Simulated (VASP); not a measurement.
# TiAu (P4/nmm) in VASP: settings compared

The runs below take TiAu through single point, with PBEsol+D3(BJ), BLYP+D3(BJ).

All numbers are computed with VASP 6.6.1; they aren't measurements. Logs are shortened: lines on timing, memory, paths and dates and some standing lists are left out, and cuts for length are marked.

**1. The cell of the first run**

Symmetry: P4/nmm, No. 129, tetragonal system. Conventional cell: a = 3.251 Å, b = 3.251 Å, c = 5.979 Å, α = 90.00°, β = 90.00°, γ = 90.00°. Within 3.5 Å of Ti (site symmetry 4mm) lie 6 Au at 2.67 to 3.02 Å and 8 Ti at 2.80 to 3.25 Å. Au (site symmetry 4mm) has 6 Ti at 2.67 to 3.02 Å and 8 Au at 2.84 to 3.25 Å within 3.5 Å.

**2. Single point, PBEsol+D3(BJ)**

The input, INCAR:

```
PREC     = Accurate       # precision mode
ENCUT    = 520            # plane-wave cutoff, eV
EDIFF    = 1E-6           # SCF threshold, eV
ISMEAR   = 1              # smearing method
SIGMA    = 0.1            # smearing width, eV
LREAL    = F              # projectors in reciprocal space
LASPH    = T              # aspherical terms in the spheres
NELM     = 80             # most SCF steps
ALGO     = Normal         # electronic algorithm
ISIF     = 2              # what is computed and relaxed
LWAVE    = F              # write WAVECAR
LCHARG   = T              # write CHGCAR
GGA      = PS             # functional
IVDW     = 12             # dispersion correction
LELF     = T              # ELF
LVHAR    = T            
NBANDS   = 31             # bands
```

The input, KPOINTS:

```
Automatic mesh
0
Gamma
  6 6 4
```

The input, POSCAR:

```
TiAu
1.0
    3.2507405067      0.0000000000      0.0000000000
    0.0000000000      3.2507405067      0.0000000000
    0.0000000000      0.0000000000      5.9789704807
Ti Au
2 2
Direct
    0.0000000000      0.5000000000      0.8663018554
    0.5000000000      0.0000000000      0.1336981446
    0.0000000000      0.5000000000      0.3605946520
    0.5000000000      0.0000000000      0.6394053480
```

Potentials or basis: VASP PAW PBE potentials, release 64 (Ti_sv, Au).

On the command line:

```sh
> cat potpaw_PBE.64/Ti_sv/POTCAR potpaw_PBE.64/Au/POTCAR > POTCAR
> mpirun -np 1 vasp_std > vasp.out
```

OUTCAR:

```text
PREC = Accurate
   ENCUT = 520
   EDIFF = 1E-6
   ISMEAR = 1
   LREAL = F
   LASPH = T
   NELM = 80
   ISIF = 2
   GGA = PS
   IVDW = 12
 IVDW          = 12

 ion  position               nearest neighbor table
   1  0.000  0.500  0.866-   4 2.67   4 2.67   4 2.67   4 2.67   2 2.80   2 2.80   2 2.80   2 2.80
                             3 2.96   3 3.02
   2  0.500  0.000  0.134-   3 2.67   3 2.67   3 2.67   3 2.67   1 2.80   1 2.80   1 2.80   1 2.80
                             4 2.96   4 3.02
   3  0.000  0.500  0.361-   2 2.67   2 2.67   2 2.67   2 2.67   4 2.84   4 2.84   4 2.84   4 2.84
                             1 2.96   1 3.02
   4  0.500  0.000  0.639-   1 2.67   1 2.67   1 2.67   1 2.67   3 2.84   3 2.84   3 2.84   3 2.84
                             2 2.96   2 3.02

  LATTYP: Found a simple tetragonal cell.
 ALAT       =     3.2507405067
 C/A-ratio  =     1.8392641518

  Lattice vectors:

 A1 = (   3.2507405067,   0.0000000000,   0.0000000000)
 A2 = (   0.0000000000,   3.2507405067,   0.0000000000)
 A3 = (   0.0000000000,   0.0000000000,   5.9789704807)

Analysis of symmetry for initial positions (statically):
=====================================================================
 Subroutine PRICEL returns:
 Original cell was already a primitive cell.

 Routine SETGRP: Setting up the symmetry group for a
 simple tetragonal supercell.

 Subroutine GETGRP returns: Found 16 space group operations
 (whereof  8 operations were pure point group operations)
 out of a pool of 16 trial point group operations.

The static configuration has the point symmetry D_2d.
 The point group associated with its full space group is D_4h.

Analysis of symmetry for dynamics (positions and initial velocities):
=====================================================================
 Subroutine PRICEL returns:
 Original cell was already a primitive cell.

 Routine SETGRP: Setting up the symmetry group for a
 simple tetragonal supercell.

 Subroutine GETGRP returns: Found 16 space group operations
 (whereof  8 operations were pure point group operations)
 out of a pool of 16 trial point group operations.

The dynamic configuration has the point symmetry D_2d.
 The point group associated with its full space group is D_4h.

 Subroutine INISYM returns: Found 16 space group operations
 (whereof  8 operations are pure point group operations),
 and found     1 'primitive' translations

----------------------------------------------------------------------------------------

                                     Primitive cell

  volume of cell :      63.1817

  direct lattice vectors                    reciprocal lattice vectors
     3.250740507  0.000000000  0.000000000     0.307622217  0.000000000  0.000000000
     0.000000000  3.250740507  0.000000000     0.000000000  0.307622217  0.000000000
     0.000000000  0.000000000  5.978970481     0.000000000  0.000000000  0.167252875

  length of vectors
     3.250740507  3.250740507  5.978970481     0.307622217  0.307622217  0.167252875

  position of ions in fractional coordinates (direct lattice)
     0.000000000  0.500000000  0.866301855
     0.500000000  0.000000000  0.133698145
     0.000000000  0.500000000  0.360594652
     0.500000000  0.000000000  0.639405348

  ion indices of the primitive-cell ions
   primitive index   ion index
                 1           1
                 2           2
                 3           3
                 4           4

----------------------------------------------------------------------------------------

 KPOINTS: Automatic mesh

Automatic generation of k-mesh.
 Grid dimensions read from file:
 generate k-points for:    6    6    4

 Generating k-lattice:

  Cartesian coordinates                     Fractional coordinates (reciprocal lattice)
     0.051270369  0.000000000  0.000000000     0.166666667  0.000000000  0.000000000
     0.000000000  0.051270369  0.000000000     0.000000000  0.166666667  0.000000000
     0.000000000  0.000000000  0.041813219     0.000000000  0.000000000  0.250000000

  Length of vectors
     0.051270369  0.051270369  0.041813219

  Shift w.r.t. Gamma in fractional coordinates (k-lattice)
     0.000000000  0.000000000  0.000000000

 Subroutine IBZKPT returns following result:
 ===========================================

 Found     30 irreducible k-points:

 Following reciprocal coordinates:
            Coordinates               Weight
  0.000000  0.000000  0.000000      1.000000
  0.166667  0.000000  0.000000      4.000000
  0.333333  0.000000  0.000000      4.000000
  0.500000  0.000000  0.000000      2.000000
  0.166667  0.166667  0.000000      4.000000
  0.333333  0.166667  0.000000      8.000000
[... 16 lines left out ...]
  0.333333  0.000000  0.500000      4.000000
  0.500000  0.000000  0.500000      2.000000
 [... further k-points ...]
   k-points           NKPTS =     30   k-points in BZ     NKDIM =     30   number of bands    NBANDS=     31
   number of dos      NEDOS =    301   number of ions     NIONS =      4
   total plane-waves  NPLWV =  27648
   dimension x,y,z NGX =    24 NGY =   24 NGZ =   48
   dimension x,y,z NGXF=    48 NGYF=   48 NGZF=   96
   ions per type =               2   2
   NGX,Y,Z   is equivalent  to a cutoff of  12.27, 12.27, 13.35 a.u.
   NGXF,Y,Z  is equivalent  to a cutoff of  24.55, 24.55, 26.69 a.u.
 SYSTEM =  unknown system
   PREC   = accura    normal or accurate (medium, high low for compatibility)
   ISTART =      0    job   : 0-new  1-cont  2-samecut
   ICHARG =      2    charge: 1-file 2-atom 10-const
   ISPIN  =      1    spin polarized calculation?
   LNONCOLLINEAR =      F non collinear calculations
   LSORBIT =      F    spin-orbit coupling
   LASPH  =      T    aspherical Exc in radial PAW
   ENCUT  =  520.0 eV  38.22 Ry    6.18 a.u.   6.04  6.04 11.12*2*pi/ulx,y,z
   NELM   =     80;   NELMIN=  2; NELMDL= -5     # of ELM steps
   EDIFF  = 0.1E-05   stopping-criterion for ELM
   LREAL  =      F    real-space projection
   EDIFFG = 0.1E-04   stopping-criterion for IOM
   NSW    =      0    number of steps for IOM
   IBRION =     -1    ionic relax: 0-MD 1-quasi-New 2-CG
   NFREE  =      0    steps in history (QN), initial steepest desc. (CG)
   ISIF   =      2    stress and relaxation
   ISYM   =      2    0-nonsym 1-usesym 2-fastsym
   POTIM  = 0.5000    time-step for ionic-motion
   TEBEG  =    0.0;   TEEND  =   0.0 temperature during run
   PSTRESS=    0.0 pullay stress
   NELECT =      46.0000    total number of electrons
   NUPDOWN=      -1.0000    fix difference up-down
   EMIN   =  10.00;   EMAX   =-10.00  energy-range for DOS
   EFERMI =   0.00;   METHOD = LEGACY
   ISMEAR =     1;   SIGMA  =   0.10  broadening in eV -4-tet -1-fermi 0-gaus
   EFERMI_NEDOS =   21; number of points for ismear=-14 and -15
   IALGO  =     38    algorithm
   IMIX   =      4    mixing-type and parameters
     AMIX     =   0.40;   BMIX     =  1.00
     AMIX_MAG =   1.60;   BMIX_MAG =  1.00
  volume/ion in A,a.u.               =      15.80       106.59
  Fermi-wavevector in a.u.,A,eV,Ry     =   1.472755  2.783103 29.511126  2.169007
  Thomas-Fermi vector in A             =   2.587731
   LORBIT       =      0    0 simple, 1 ext, 2 COOP (PROOUT), +10 PAW based schemes
   GGA     = PS    functional components
   LHFCALC =     F    Hartree Fock is set to
   AEXX    =    0.0000 exact exchange contribution
   IVDW    =    12    specifies the selected vdW correction
   LEPSILON=     F    determine dielectric tensor
   LRPA    =     F    only Hartree local field effects (RPA)
 non-spin polarized calculation
 Methfessel and Paxton  Order N= 1 SIGMA  =   0.10
  energy-cutoff  :      520.00
  volume of cell :       63.18
 maximum number of plane-waves:      1728
   NGX = 13   NGY = 13   NGZ = 23

 number of electron      46.0000001 magnetization

 Free energy of the ion-electron system (eV)
  ---------------------------------------------------
  ext. energy  EPLUGINS =         0.00000000
  ---------------------------------------------------
  free energy    TOTEN  =       -26.37350889 eV

  energy without entropy =      -26.37407055  energy(sigma->0) =      -26.37369611

 E-fermi :  10.1270     XC(G=0): -12.7400

 val. band max:        9.9717040031   @ k =   0.3333   0.1667   0.0000
 cond. band min:      10.1359745582   @ k =   0.3333   0.3333   0.2500
 fundamental gap:      0.1642705551
 Fermi energy:        10.1269595739

 k-point     1 :       0.0000    0.0000    0.0000
  band No.  band energies     occupation
      1     -46.6356      2.00000
      2     -46.5101      2.00000
      3     -23.1114      2.00000
      4     -22.9786      2.00000
      5     -22.9786      2.00000
      6     -22.8716      2.00000
[... 23 lines left out ...]
     30      12.9901      0.00000
     31      13.1063      0.00000

 k-point     2 :       0.1667    0.0000    0.0000
  band No.  band energies     occupation
      1     -46.6245      2.00000
      2     -46.5158      2.00000
      3     -23.1143      2.00000
      4     -23.0467      2.00000
      5     -22.9594      2.00000
      6     -22.8308      2.00000
[... 23 lines left out ...]
     30      12.7293      0.00000
     31      12.9331      0.00000

 k-point     3 :       0.3333    0.0000    0.0000
  band No.  band energies     occupation
      1     -46.5961      2.00000
      2     -46.5333      2.00000
      3     -23.1353      2.00000
      4     -23.1312      2.00000
      5     -22.9083      2.00000
      6     -22.8004      2.00000
[... 23 lines left out ...]
     30      12.8195      0.00000
     31      12.8334      0.00000

 k-point     4 :       0.5000    0.0000    0.0000
  band No.  band energies     occupation
      1     -46.5619      2.00000
      2     -46.5619      2.00000
      3     -23.1592      2.00000
      4     -23.1592      2.00000
      5     -22.8423      2.00000
      6     -22.8423      2.00000
[... 635 lines left out ...]
     30      12.9921      0.00000
     31      15.5917      0.00000

 k-point    23 :       0.3333    0.0000    0.5000
  band No.  band energies     occupation
      1     -46.5960      2.00000
      2     -46.5333      2.00000
      3     -23.1369      2.00000
      4     -23.1340      2.00000
      5     -22.9085      2.00000
      6     -22.8005      2.00000
[... 23 lines left out ...]
     30      13.1823      0.00000
     31      13.5565      0.00000

 k-point    24 :       0.5000    0.0000    0.5000
  band No.  band energies     occupation
      1     -46.5619      2.00000
      2     -46.5619      2.00000
      3     -23.1617      2.00000
      4     -23.1617      2.00000
      5     -22.8423      2.00000
      6     -22.8423      2.00000
[... 23 lines left out ...]
     30      13.0611      0.00000
     31      13.1898      0.00000

 [... further k-points ...]

------------------------ aborting loop because EDIFF is reached ----------------------------------------

 Edisp (eV)   -2.67177

 E8    (eV) :    -1.8381

  FORCE on cell =-STRESS in cart. coord.  units (eV):
  Direction    XX          YY          ZZ          XY          YZ          ZX
  --------------------------------------------------------------------------------------
  -------------------------------------------------------------------------------------
  Total      -0.06356    -0.06356    -0.15048     0.00000     0.00000     0.00000
  in kB      -1.61177    -1.61177    -3.81593     0.00000     0.00000     0.00000
  external pressure =       -2.35 kB  Pullay stress =        0.00 kB

 VOLUME and BASIS-vectors are now :
 -----------------------------------------------------------------------------
  energy-cutoff  :      520.00
  volume of cell :       63.18
      direct lattice vectors                 reciprocal lattice vectors
     3.250740507  0.000000000  0.000000000     0.307622217  0.000000000  0.000000000
     0.000000000  3.250740507  0.000000000     0.000000000  0.307622217  0.000000000
     0.000000000  0.000000000  5.978970481     0.000000000  0.000000000  0.167252875

 POSITION                                       TOTAL-FORCE (eV/Angst)
 -----------------------------------------------------------------------------------
      0.00000      1.62537      5.17959        -0.000000      0.000000     -0.010215
      1.62537      0.00000      0.79938         0.000000      0.000000      0.010215
      0.00000      1.62537      2.15598         0.000000     -0.000000      0.006849
      1.62537      0.00000      3.82299         0.000000      0.000000     -0.006849
 -----------------------------------------------------------------------------------
    total drift:                                0.000000      0.000000     -0.000000

  FREE ENERGIE OF THE ION-ELECTRON SYSTEM (eV)
  ---------------------------------------------------
  free  energy   TOTEN  =       -29.0452789029 eV

  energy  without entropy=      -29.0458405641  energy(sigma->0) =      -29.04546612
```

It took 39 s on 1 thread of Intel Xeon 6975P-C, shared host; peak memory 0.21 GiB.

What came out:

```yaml
Free_energy: -29.0453 eV
Pressure: -0.2 GPa
Largest_force: 0.010 eV/Å
Band_gap_on_the_k_mesh: zero (band 23 reaches 10.81 eV, above the bottom of band 24 at 9.25 eV)
Dispersion_energy_per_atom: -0.668 eV
```

Forces on the atoms (eV/Å):
```
Ti   0.000  0.000 -0.010
Ti   0.000  0.000  0.010
Au   0.000  0.000  0.007
Au   0.000  0.000 -0.007
```

Stress tensor (GPa, compression positive):
```
-0.16  0.00  0.00
 0.00 -0.16  0.00
 0.00  0.00 -0.38
```

Levels at points of the mesh, in eV from the Fermi level:
```
           k point  band 19  band 20  band 21  band 22  band 23  band 24  band 25  band 26  band 27  band 28
(0.00, 0.00, 0.00)    -4.17    -3.86    -2.21    -1.08     0.51     0.51     1.36     1.49     2.30     2.37
(0.50, 0.00, 0.00)    -2.84    -2.84    -0.99    -0.99     0.22     0.22     0.59     0.59     1.72     1.72
(0.50, 0.50, 0.00)    -2.20    -2.20    -1.42    -1.42    -0.21    -0.21     1.82     1.82     2.08     2.08
(0.00, 0.00, 0.50)    -4.06    -3.92    -1.45    -0.84     0.69     0.69     1.35     1.48     1.48     1.48
(0.50, 0.00, 0.50)    -3.11    -3.11    -1.79    -1.79     0.12     0.12     0.74     0.74     1.62     1.62
(0.50, 0.50, 0.50)    -2.37    -2.37    -1.58    -1.58    -0.88    -0.88     1.50     1.50     2.66     2.66
```

Caveat: the PAW data sets were made with another functional, which shifts forces and pressure a little; spin-orbit coupling is left out, which moves the levels of the heavy elements; pairwise dispersion overbinds metals, which lowers pressure and volume.

[end of part 1 of 2]
